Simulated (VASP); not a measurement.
**CaO: formation energy of interstitial H**

How easily does interstitial H form in CaO? The host is relaxed first, then a supercell is run with and without the defect. The start is a computed cell from the Materials Project.

Method: PBEsol; plane waves and PAW (Ca_pv, O), in the first sound run; inputs show where later runs differ, in VASP 6.6.1.

This is a report of a sequence of runs, with most program output left out.

### 1. The host crystal

The structure is cubic, space group Fm-3m (No. 225). Conventional cell: a = 4.807 Å, b = 4.807 Å, c = 4.807 Å, α = 90.00°, β = 90.00°, γ = 90.00°. Nearest to Ca lie 6 O at 2.40 Å. O has 6 Ca at 2.40 Å nearest. Farther neighbours and most contacts between anions are not listed.

Coordinates:

```cif
data_structure
_symmetry_space_group_name_H-M 'P 1'
_symmetry_Int_Tables_number 1
_cell_length_a 3.3991
_cell_length_b 3.3991
_cell_length_c 3.3991
_cell_angle_alpha 60.000
_cell_angle_beta 60.000
_cell_angle_gamma 60.000
_cell_volume 27.77
loop_
_atom_site_label
_atom_site_type_symbol
_atom_site_fract_x
_atom_site_fract_y
_atom_site_fract_z
_atom_site_occupancy
Ca1 Ca 0.00000 0.00000 0.00000 1
O2 O 0.50000 0.50000 0.50000 1
```

### 2. Relaxing the host crystal

First cell and atoms are relaxed at a raised cutoff, so that later runs start from this functional's own cell.

Contents of INCAR:

```
SYSTEM = CaO
PREC = Accurate
ENCUT = 520
EDIFF = 1E-06
NELM = 120
ISMEAR = 0
SIGMA = 0.05
LREAL = .FALSE.
ALGO = Normal
GGA = PS
NBANDS = 13
LORBIT = 11
LWAVE = .FALSE.
LCHARG = .FALSE.
KPAR = 8
IBRION = 2
NSW = 40
ISIF = 3
EDIFFG = -0.02
POTIM = 0.4
```

Contents of POSCAR:

```
CaO
1.0
    0.0000000000      2.4035556960      2.4035556960
    2.4035556960      0.0000000000      2.4035556960
    2.4035556960      2.4035556960      0.0000000000
Ca O
1 1
Direct
    0.0000000000      0.0000000000      0.0000000000
    0.5000000000      0.5000000000      0.5000000000
```

Contents of KPOINTS:

```
Automatic mesh
0
Gamma
7 7 7
0 0 0
```

Potentials, in the order of the species: Ca_pv and O (PBE family, release 64).

The run is started by

```console
> mpirun -np 8 vasp_std
```

Elapsed: 6 s, on 8 MPI ranks of AMD EPYC 7R43, shared host; peak memory 1.2 GiB.

The gap is read on the k-mesh alone, so it is an upper bound where the band edges lie off the mesh. The PAW data sets were made with PBE, which is usual practice but a small mismatch for other functionals. The run keeps the 48 symmetry operations of its start, so it cannot find a distortion of lower symmetry.

Relaxation path:

| step | energy less that of the first step (eV) | largest force (eV/Å) | pressure (GPa) | volume (Å³) |
| --- | --- | --- | --- | --- |
| 1 | 0.0000 | 0.0000 | -2.73 | 27.77 |
| 2 | -0.0062 | 0.0000 | 0.19 | 27.02 |

| conventional cell, symmetrised | before | after | change |
| --- | --- | --- | --- |
| a (Å) | 4.807 | 4.763 | -0.9 % |
| b (Å) | 4.807 | 4.763 | -0.9 % |
| c (Å) | 4.807 | 4.763 | -0.9 % |
| volume (Å³/atom) | 13.89 | 13.51 | -2.7 % |

The relaxed structure:

```xyz
2
Lattice="0.0000 2.3816 2.3816 2.3816 0.0000 2.3816 2.3816 2.3816 0.0000" Properties=species:S:1:pos:R:3 pbc="T T T"
Ca    0.0000    0.0000    0.0000
O     2.3816    2.3816    2.3816
```

This step gave:

* electronic cycles: 19
* electrons: 14
* free energy (TOTEN): -13.44 eV
* Fermi energy: 3.025 eV
* labelled metallic, from the levels on this mesh: no
* gap on the k-mesh: 3.624 eV
* least direct gap on the k-mesh: 4.004 eV

The run ended after 2 ionic steps, 0.006 eV below its first step, once forces and stress met EDIFFG = -0.02.

### 3. The host's dielectric tensor, for the charge correction

Charged cells interact with their images through the host's screening, so the correction needs its dielectric constant.

Contents of INCAR:

```
SYSTEM = CaO
PREC = Accurate
ENCUT = 400
EDIFF = 1E-08
NELM = 120
ISMEAR = 0
SIGMA = 0.05
LREAL = .FALSE.
ALGO = Normal
GGA = PS
NBANDS = 13
LWAVE = .FALSE.
LCHARG = .FALSE.
KPAR = 8
LEPSILON = .TRUE.
IBRION = 8
NSW = 1
```

Contents of POSCAR:

```
CaO
1.0
    0.0000000000      2.3815755122      2.3815755122
    2.3815755122      0.0000000000      2.3815755122
    2.3815755122      2.3815755122      0.0000000000
Ca O
1 1
Direct
    0.0000000000      0.0000000000      0.0000000000
    0.5000000000      0.5000000000      0.5000000000
```

Contents of KPOINTS:

```
Automatic mesh
0
Gamma
8 8 8
0 0 0
```

The run is started by

```console
> mpirun -np 8 vasp_std
```

Run time: 50 s. Hardware: 8 MPI ranks; peak memory 1.4 GiB.

Energies printed during the response cycles are not total energies of the cell.

Numbers from this step:

| Quantity | Value |
| --- | --- |
| pressure of the cell | -3.432 GPa |
| largest force of the cell | 0 eV/Å |
| Fermi energy | 2.905 eV |
| gap on the k-mesh | 3.545 eV |
| least direct gap on the k-mesh | 3.911 eV |

Electronic dielectric tensor with local fields:

```
3.86 0.00 0.00
0.00 3.86 0.00
0.00 0.00 3.86
```

Ionic part of the static dielectric tensor:

```
11.89  0.00  0.00
 0.00 11.89  0.00
 0.00  0.00 11.89
```

Born effective charge (e), principal values of the symmetric part by kind of site:

| atom | atoms with these values | low | middle | high | mean |
| --- | --- | --- | --- | --- | --- |
| Ca1 | 1 | 2.36 | 2.36 | 2.36 | 2.36 |
| O2 | 1 | -2.36 | -2.36 | -2.36 | -2.36 |

In full for Ca1:

```
2.36 0.00 0.00
0.00 2.36 0.00
0.00 0.00 2.36
```

Infrared lines, with heights relative to the strongest:

| position (cm⁻¹) | lines merged | squared mode dipole, relative |
| --- | --- | --- |
| 273 | 3 | 100 |

The electrons screen with a mean of 3.86 and the ions add 11.89; the sum enters the correction.

### 4. The perfect supercell

System of this step: CaO. The cell holds 54 atoms: 27 Ca and 27 O. Cell: a = 10.104 Å, b = 10.104 Å, c = 10.104 Å, α = 60.0°, β = 60.0°, γ = 60.0°. It derives from CaO.

The same cell, mesh and cutoff without the defect give the energy to subtract and, in a gapped host, the band edges to count from, so that most errors cancel.

Contents of INCAR:

```
SYSTEM = CaO
PREC = Normal
ENCUT = 400
EDIFF = 1E-05
NELM = 120
ISMEAR = 0
SIGMA = 0.05
LREAL = Auto
ALGO = Fast
GGA = PS
LORBIT = 11
LWAVE = .FALSE.
LCHARG = .FALSE.
KPAR = 4
NCORE = 2
```

Contents of POSCAR:

```
CaO
1.0
    0.0000000000      7.1447265366      7.1447265366
    7.1447265366      0.0000000000      7.1447265366
    7.1447265366      7.1447265366      0.0000000000
Ca O
27 27
Direct
    0.0000000000      0.0000000000      0.0000000000
    0.0000000000      0.0000000000      0.3333333333
    0.0000000000      0.0000000000      0.6666666667
    0.0000000000      0.3333333333      0.0000000000
    0.0000000000      0.3333333333      0.3333333333
    0.0000000000      0.3333333333      0.6666666667
    0.0000000000      0.6666666667      0.0000000000
    0.0000000000      0.6666666667      0.3333333333
    0.0000000000      0.6666666667      0.6666666667
    0.3333333333      0.0000000000      0.0000000000
    0.3333333333      0.0000000000      0.3333333333
    0.3333333333      0.0000000000      0.6666666667
    0.3333333333      0.3333333333      0.0000000000
    0.3333333333      0.3333333333      0.3333333333
    0.3333333333      0.3333333333      0.6666666667
    0.3333333333      0.6666666667      0.0000000000
    0.3333333333      0.6666666667      0.3333333333
    0.3333333333      0.6666666667      0.6666666667
    0.6666666667      0.0000000000      0.0000000000
    0.6666666667      0.0000000000      0.3333333333
    0.6666666667      0.0000000000      0.6666666667
    0.6666666667      0.3333333333      0.0000000000
    0.6666666667      0.3333333333      0.3333333333
    0.6666666667      0.3333333333      0.6666666667
    0.6666666667      0.6666666667      0.0000000000
    0.6666666667      0.6666666667      0.3333333333
    0.6666666667      0.6666666667      0.6666666667
    0.1666666667      0.1666666667      0.1666666667
    0.1666666667      0.1666666667      0.5000000000
    0.1666666667      0.1666666667      0.8333333333
    0.1666666667      0.5000000000      0.1666666667
    0.1666666667      0.5000000000      0.5000000000
    0.1666666667      0.5000000000      0.8333333333
    0.1666666667      0.8333333333      0.1666666667
    0.1666666667      0.8333333333      0.5000000000
    0.1666666667      0.8333333333      0.8333333333
    0.5000000000      0.1666666667      0.1666666667
    0.5000000000      0.1666666667      0.5000000000
    0.5000000000      0.1666666667      0.8333333333
    0.5000000000      0.5000000000      0.1666666667
    0.5000000000      0.5000000000      0.5000000000
    0.5000000000      0.5000000000      0.8333333333
    0.5000000000      0.8333333333      0.1666666667
    0.5000000000      0.8333333333      0.5000000000
    0.5000000000      0.8333333333      0.8333333333
    0.8333333333      0.1666666667      0.1666666667
    0.8333333333      0.1666666667      0.5000000000
    0.8333333333      0.1666666667      0.8333333333
    0.8333333333      0.5000000000      0.1666666667
    0.8333333333      0.5000000000      0.5000000000
    0.8333333333      0.5000000000      0.8333333333
    0.8333333333      0.8333333333      0.1666666667
    0.8333333333      0.8333333333      0.5000000000
    0.8333333333      0.8333333333      0.8333333333
```

Contents of KPOINTS:

```
Automatic mesh
0
Gamma
2 2 2
0 0 0
```

The run is started by

```console
> mpirun -np 8 vasp_std
```

It took 93 s on 8 MPI ranks; peak memory 2.5 GiB.

Numbers from this step:

```yaml
electrons: 378
free_energy_toten: -363.3437 eV
fermi_energy: 2.994 eV
```

No direct gap is given, since this cell folds other wave vectors onto the zone centre.

At this cutoff and mesh the cell shows a pressure of -3.4 GPa, where the relaxation had removed it. It comes from the smaller basis, the coarser mesh or a moment that this cell holds.

The perfect cell has a gap of 3.54 eV on this mesh, with its valence-band top at 2.695 eV, and charged states follow.

### 5. Relaxing the atoms

This step: PBEsol; plane waves and PAW (H) (VASP 6.6.1).

System of this step: H2. The cell holds 2 atoms: 2 H. Its edges and angles: a = 11.000 Å, b = 11.500 Å, c = 13.000 Å, α = 90.0°, β = 90.0°, γ = 90.0°. Vacuum lies along a, b and c.

The reference for H is the H2 molecule, relaxed in a box at the cutoff of the large cell.

Contents of INCAR:

```
SYSTEM = H
PREC = Normal
ENCUT = 400
EDIFF = 1E-05
NELM = 120
ISMEAR = 0
SIGMA = 0.01
LREAL = Auto
ALGO = Fast
GGA = PS
NBANDS = 7
LORBIT = 11
LWAVE = .FALSE.
LCHARG = .FALSE.
NCORE = 8
IBRION = 2
NSW = 20
ISIF = 2
EDIFFG = -0.03
POTIM = 0.4
MAXMIX = 40
ISYM = 0
```

Contents of POSCAR:

```
H
1.0
   11.0000000000      0.0000000000      0.0000000000
    0.0000000000     11.5000000000      0.0000000000
    0.0000000000      0.0000000000     13.0000000000
H
2
Direct
    0.5000000000      0.5000000000      0.4715384600
    0.5000000000      0.5000000000      0.5284615400
```

Contents of KPOINTS:

```
Automatic mesh
0
Gamma
1 1 1
0 0 0
```

PAW data sets: H (PBE family, release 64).

The run is started by

```console
> mpirun -np 8 vasp_gam
```

It took 4.2 s on 8 MPI ranks; peak memory 1 GiB.

Step by step:

| step | energy less that of the first step (eV) | largest force (eV/Å) |
| --- | --- | --- |
| 1 | 0.0000 | 0.6720 |
| 2 | 0.0100 | 0.9678 |
| 3 | -0.0063 | 0.0032 |

The relaxed structure:

```cif
data_structure
_symmetry_space_group_name_H-M 'P 1'
_symmetry_Int_Tables_number 1
_cell_length_a 11.0000
_cell_length_b 11.5000
_cell_length_c 13.0000
_cell_angle_alpha 90.000
_cell_angle_beta 90.000
_cell_angle_gamma 90.000
_cell_volume 1644.50
loop_
_atom_site_label
_atom_site_type_symbol
_atom_site_fract_x
_atom_site_fract_y
_atom_site_fract_z
_atom_site_occupancy
H1 H 0.50000 0.50000 0.47080 1
H2 H 0.50000 0.50000 0.52920 1
```

This step gave:

* electronic cycles: 30
* electrons: 2
* free energy (TOTEN): -6.504 eV
* gap between the highest filled and lowest empty level: 9.996 eV

The run ended after 3 ionic steps, 0.006 eV below its first step, once the forces on the free atoms met EDIFFG = -0.03.

Energy at zero smearing: -6.50396 eV.

### 6. Reference Ca

This step: PBEsol; plane waves and PAW (Ca_pv) (VASP 6.6.1).

System of this step: Ca. It takes space group Fm-3m (No. 225, cubic). Conventional cell: a = 5.580 Å, b = 5.580 Å, c = 5.580 Å, α = 90.00°, β = 90.00°, γ = 90.00°. Ca has 12 Ca at 3.95 Å nearest.

Ca is not exchanged here; its energy serves the host's formation enthalpy.

Contents of INCAR:

```
SYSTEM = Ca
PREC = Normal
ENCUT = 400
EDIFF = 1E-05
NELM = 120
ISMEAR = 1
SIGMA = 0.1
LREAL = Auto
ALGO = Fast
GGA = PS
NBANDS = 10
LORBIT = 11
LWAVE = .FALSE.
LCHARG = .FALSE.
KPAR = 8
IBRION = 2
NSW = 25
ISIF = 3
EDIFFG = -0.02
POTIM = 0.4
```

Contents of POSCAR:

```
Ca
1.0
    0.0000000000      2.7900000000      2.7900000000
    2.7900000000      0.0000000000      2.7900000000
    2.7900000000      2.7900000000      0.0000000000
Ca
1
Direct
    0.0000000000      0.0000000000      0.0000000000
```

Contents of KPOINTS:

```
Automatic mesh
0
Gamma
8 8 8
0 0 0
```

Potentials, in the order of the species: Ca_pv (PBE family, release 64).

The run is started by

```console
> mpirun -np 8 vasp_std
```

Run time: 5.2 s. Hardware: 8 MPI ranks; peak memory 0.83 GiB; 37 s of CPU time.

The k-mesh is coarse for a metal.

Relaxation path:

| step | energy less that of the first step (eV) | largest force (eV/Å) | pressure (GPa) | volume (Å³) |
| --- | --- | --- | --- | --- |
| 1 | 0.0000 | 0.0000 | -1.09 | 43.44 |
| 2 | -0.0081 | 0.0000 | -0.59 | 41.97 |
| 3 | -0.0104 | 0.0000 | -0.31 | 41.18 |
| 4 | -0.0101 | 0.0000 | 0.38 | 39.61 |
| 5 | -0.0111 | 0.0000 | 0.10 | 40.45 |
| 6 | -0.0111 | 0.0000 | -0.04 | 40.63 |

| conventional cell, symmetrised | before | after | change |
| --- | --- | --- | --- |
| a (Å) | 5.580 | 5.457 | -2.2 % |
| b (Å) | 5.580 | 5.457 | -2.2 % |
| c (Å) | 5.580 | 5.457 | -2.2 % |
| volume (Å³/atom) | 43.44 | 40.63 | -6.5 % |

The relaxed structure:

```
Ca
1.0
     0.00000    2.72854    2.72854
     2.72854    0.00000    2.72854
     2.72854    2.72854    0.00000
Ca
1
Direct
  0.00000 0.00000 0.00000
```

Numbers from this step:

```yaml
electronic_cycles: 42
electrons: 8
free_energy_toten: -2.122 eV
energy_at_zero_smearing: -2.122 eV
fermi_energy: 2.241 eV
labelled_metallic_from_the_levels_on_this_mesh: yes
```

The run ended after 6 ionic steps, 0.011 eV below its first step, once forces and stress met EDIFFG = -0.02.

Energy at zero smearing: -2.12208 eV.

### 7. Relaxing the atoms

This step: PBEsol, spin-polarised, with small moments to start from; plane waves and PAW (O) (VASP 6.6.1).

System of this step: O2. The cell holds 2 atoms: 2 O. Its edges and angles: a = 11.000 Å, b = 11.500 Å, c = 14.000 Å, α = 90.0°, β = 90.0°, γ = 90.0°. Vacuum lies along a, b and c.

O is not exchanged here; its energy serves the host's formation enthalpy.

Contents of INCAR:

```
SYSTEM = O
PREC = Normal
ENCUT = 400
EDIFF = 1E-05
NELM = 120
ISMEAR = 0
SIGMA = 0.01
LREAL = Auto
ALGO = Fast
GGA = PS
NBANDS = 15
ISPIN = 2
MAGMOM = 1 1
LORBIT = 11
LWAVE = .FALSE.
LCHARG = .FALSE.
NCORE = 8
IBRION = 2
NSW = 20
ISIF = 2
EDIFFG = -0.03
POTIM = 0.4
MAXMIX = 40
ISYM = 0
```

Contents of POSCAR:

```
O
1.0
   11.0000000000      0.0000000000      0.0000000000
    0.0000000000     11.5000000000      0.0000000000
    0.0000000000      0.0000000000     14.0000000000
O
2
Direct
    0.5000000000      0.5000000000      0.4567857100
    0.5000000000      0.5000000000      0.5432142900
```

Contents of KPOINTS:

```
Automatic mesh
0
Gamma
1 1 1
0 0 0
```

The projector-augmented-wave data sets are O (PBE family, release 64).

The run is started by

```console
> mpirun -np 8 vasp_gam
```

Run time: 16 s. Hardware: 8 MPI ranks; peak memory 1.3 GiB; 2 min of CPU time.

Step by step:

| step | energy less that of the first step (eV) | largest force (eV/Å) |
| --- | --- | --- |
| 1 | 0.0000 | 1.4710 |
| 2 | 0.2601 | 5.1245 |
| 3 | -0.0131 | 0.0479 |
| 4 | -0.0131 | 0.0128 |

The relaxed structure:

```
O
1.0
    11.00000    0.00000    0.00000
     0.00000   11.50000    0.00000
     0.00000    0.00000   14.00000
O
2
Cartesian
  5.5000 5.7500 6.3859
  5.5000 5.7500 7.6141
```

This step gave:

| Item | Value |
| --- | --- |
| electronic cycles | 47 |
| electrons | 12 |
| free energy (TOTEN) | -10.25 eV |
| moment of the cell, from the last line of the log | 2 μB |
| gap between the highest filled and lowest empty level | 2.231 eV |

Spin moment in the PAW sphere by atom:

| atom | spin moment in the PAW sphere (μB) |
| --- | --- |
| O1 | 0.813 |
| O2 | 0.813 |

The run ended after 4 ionic steps, 0.013 eV below its first step, once the forces on the free atoms met EDIFFG = -0.03.

Energy at zero smearing: -10.25299 eV.

### 8. Relaxing the defect, charge 1

This step: PBEsol; plane waves and PAW (Ca_pv, O, H) (VASP 6.6.1).

System of this step: Ca27HO27. The cell holds 55 atoms: 27 Ca, 27 O and 1 H. Its edges and angles: a = 10.104 Å, b = 10.104 Å, c = 10.104 Å, α = 60.0°, β = 60.0°, γ = 60.0°. It derives from CaO. Nearest the centre at fractional (0.083, 0.083, 0.083): H55 at 0.06 Å, O28 at 2.03 Å, O46 at 2.04 Å, Ca2 at 2.05 Å, Ca1 at 2.05 Å, Ca4 at 2.05 Å, Ca10 at 2.07 Å, O34 at 2.08 Å. The cell carries charge +1.

Atoms within 3.3 Å of the defect's centre start slightly displaced, with symmetry off, so that a distortion can develop. The atoms relax at the host's fixed cell.

This cell carries charge +1, set by NELECT and balanced by a uniform background.

Contents of INCAR:

```
SYSTEM = Ca27HO27
PREC = Normal
ENCUT = 400
EDIFF = 1E-05
NELM = 120
ISMEAR = 0
SIGMA = 0.05
LREAL = Auto
ALGO = Fast
GGA = PS
NELECT = 378
LORBIT = 11
LWAVE = True
LCHARG = .TRUE.
KPAR = 4
NCORE = 2
IBRION = 2
NSW = 50
ISIF = 2
EDIFFG = -0.03
POTIM = 0.4
MAXMIX = 40
ISYM = 0
```

Contents of POSCAR:

```
Ca27HO27
1.0
    0.0000000000      7.1447265366      7.1447265366
    7.1447265366      0.0000000000      7.1447265366
    7.1447265366      7.1447265366      0.0000000000
Ca O H
27 27 1
Direct
    0.0008032200      0.0018858500      0.9986420800
    0.9994143100      0.0021039900      0.3316698000
    0.0000000000      0.0000000000      0.6666666700
    0.0014349200      0.3320719400      0.9959480100
    0.0000000000      0.3333333300      0.3333333300
    0.0000000000      0.3333333300      0.6666666700
    0.0000000000      0.6666666700      0.0000000000
    0.0000000000      0.6666666700      0.3333333300
    0.0000000000      0.6666666700      0.6666666700
    0.3347697700      0.9994881400      0.9966416200
    0.3333333300      0.0000000000      0.3333333300
    0.3333333300      0.0000000000      0.6666666700
    0.3333333300      0.3333333300      0.0000000000
    0.3333333300      0.3333333300      0.3333333300
    0.3333333300      0.3333333300      0.6666666700
    0.3333333300      0.6666666700      0.0000000000
    0.3333333300      0.6666666700      0.3333333300
    0.3333333300      0.6666666700      0.6666666700
    0.6666666700      0.0000000000      0.0000000000
    0.6666666700      0.0000000000      0.3333333300
    0.6666666700      0.0000000000      0.6666666700
    0.6666666700      0.3333333300      0.0000000000
    0.6666666700      0.3333333300      0.3333333300
    0.6666666700      0.3333333300      0.6666666700
    0.6666666700      0.6666666700      0.0000000000
    0.6666666700      0.6666666700      0.3333333300
    0.6666666700      0.6666666700      0.6666666700
    0.1649125400      0.1638391800      0.1668354400
    0.1666666700      0.1666666700      0.5000000000
    0.1659107400      0.1745149800      0.8309207400
    0.1666666700      0.5000000000      0.1666666700
    0.1666666700      0.5000000000      0.5000000000
    0.1666666700      0.5000000000      0.8333333300
    0.1727423000      0.8314134100      0.1627017500
    0.1666666700      0.8333333300      0.5000000000
    0.1666666700      0.8333333300      0.8333333300
    0.5000000000      0.1666666700      0.1666666700
    0.5000000000      0.1666666700      0.5000000000
    0.5000000000      0.1666666700      0.8333333300
    0.5000000000      0.5000000000      0.1666666700
    0.5000000000      0.5000000000      0.5000000000
    0.5000000000      0.5000000000      0.8333333300
    0.5000000000      0.8333333300      0.1666666700
    0.5000000000      0.8333333300      0.5000000000
    0.5000000000      0.8333333300      0.8333333300
    0.8365047400      0.1683246900      0.1693832300
    0.8333333300      0.1666666700      0.5000000000
    0.8333333300      0.1666666700      0.8333333300
    0.8333333300      0.5000000000      0.1666666700
    0.8333333300      0.5000000000      0.5000000000
    0.8333333300      0.5000000000      0.8333333300
    0.8333333300      0.8333333300      0.1666666700
    0.8333333300      0.8333333300      0.5000000000
    0.8333333300      0.8333333300      0.8333333300
    0.0877638700      0.0865300000      0.0779112100
```

Contents of KPOINTS:

```
Automatic mesh
0
Gamma
2 2 2
0 0 0
```

The projector-augmented-wave data sets are Ca_pv, O and H (PBE family, release 64).

The run is started by

```console
> mpirun -np 8 vasp_std
```

The job ended after 50 min (8 MPI ranks; peak memory 4.5 GiB).

The stop cut the electronic loop of the last step short, so that step is set aside; the step before it may be unsound too where the loop had begun to diverge.

The run met its time limit with a largest force of 1.11 eV/Å at its last finished step, so it is continued.

(Continued in part 2 of 3.)

[Lines on the potential files, build, host, timing and source positions are cut from VASP's logs without a mark.]

[Logs are printed without paths, hosts, clocks, repeated set-up lines and the standing remarks that a program may print on its own settings, such as how far it seeks lower states.]

[Hosts, paths, dates, database ids (printed as entryN), source tags and the programs' standing remarks are cut or masked in the printed files.]

[In band tables of VASP the shares of atoms and orbitals are scaled to a sum of 1 inside the atoms' spheres.]

[Runs that stopped without an error message from VASP are left out.]
